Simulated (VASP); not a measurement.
Input of a VASP 6.6.1 run:

Contents of INCAR:

```
PREC     = Accurate       # precision mode
ENCUT    = 520            # plane-wave cutoff, eV
EDIFF    = 1E-7           # SCF threshold, eV
ISMEAR   = -1             # smearing method
SIGMA    = 0.05           # smearing width, eV
LREAL    = False          # projectors in reciprocal space
LASPH    = True           # aspherical terms in the spheres
NELM     = 80             # most SCF steps
ALGO     = Normal         # electronic algorithm
ISIF     = 2              # what is computed and relaxed
LWAVE    = False          # write WAVECAR
LCHARG   = False          # write CHGCAR
LDIPOL   = True         
IDIPOL   = 3            
DIPOL    = 0.5 0.5 0.500
GGA      = PE             # functional
EFIELD   = 0.1          
LVHAR    = True         
LVACPOTAV= True
```

The input KPOINTS:

```
regular mesh
0
Gamma
  8 8 1
```

The input POSCAR:

```
ScIn
1.0
    3.1949435800      0.0000000000      0.0000000000
    0.0000000000      3.1949435800      0.0000000000
    0.0000000000      0.0000000000     25.9493383500
In Sc
3 3
Direct
    0.5000000000      0.5000000000      0.2890247103
    0.5000000000      0.5000000000      0.4578049421
    0.5000000000      0.5000000000      0.6265851738
    0.0000000000      0.0000000000      0.3734148262
    0.0000000000      0.0000000000      0.5421950579
    0.0000000000      0.0000000000      0.7109752897
```

Potentials or basis: VASP PAW PBE potentials, release 64 (In_d, Sc_sv).

Launch:

```console
$ cat potpaw_PBE.64/In_d/POTCAR potpaw_PBE.64/Sc_sv/POTCAR > POTCAR
$ mpirun -np 1 vasp_std > vasp.out
```

What does it give for the work function of the upper face?

3.44 eV.

What does it give for the work function of the lower face?

4.56 eV.

What does it give for the band gap on the k mesh?

None (metal or under the smearing width).

What does it give for the largest force?

0.159 eV/Å.

Forces on the atoms (eV/Å):
```
In   0.000  0.000  0.098
In   0.000  0.000  0.013
In   0.000  0.000  0.107
Sc   0.000  0.000 -0.094
Sc   0.000  0.000  0.036
Sc   0.000  0.000 -0.159
```

Time and hardware: the VASP run behind this took 5.2 min on one MPI rank of Intel Xeon Platinum 8259CL (Skylake/Cascade Lake). The host was shared with other jobs, which can slow a run.
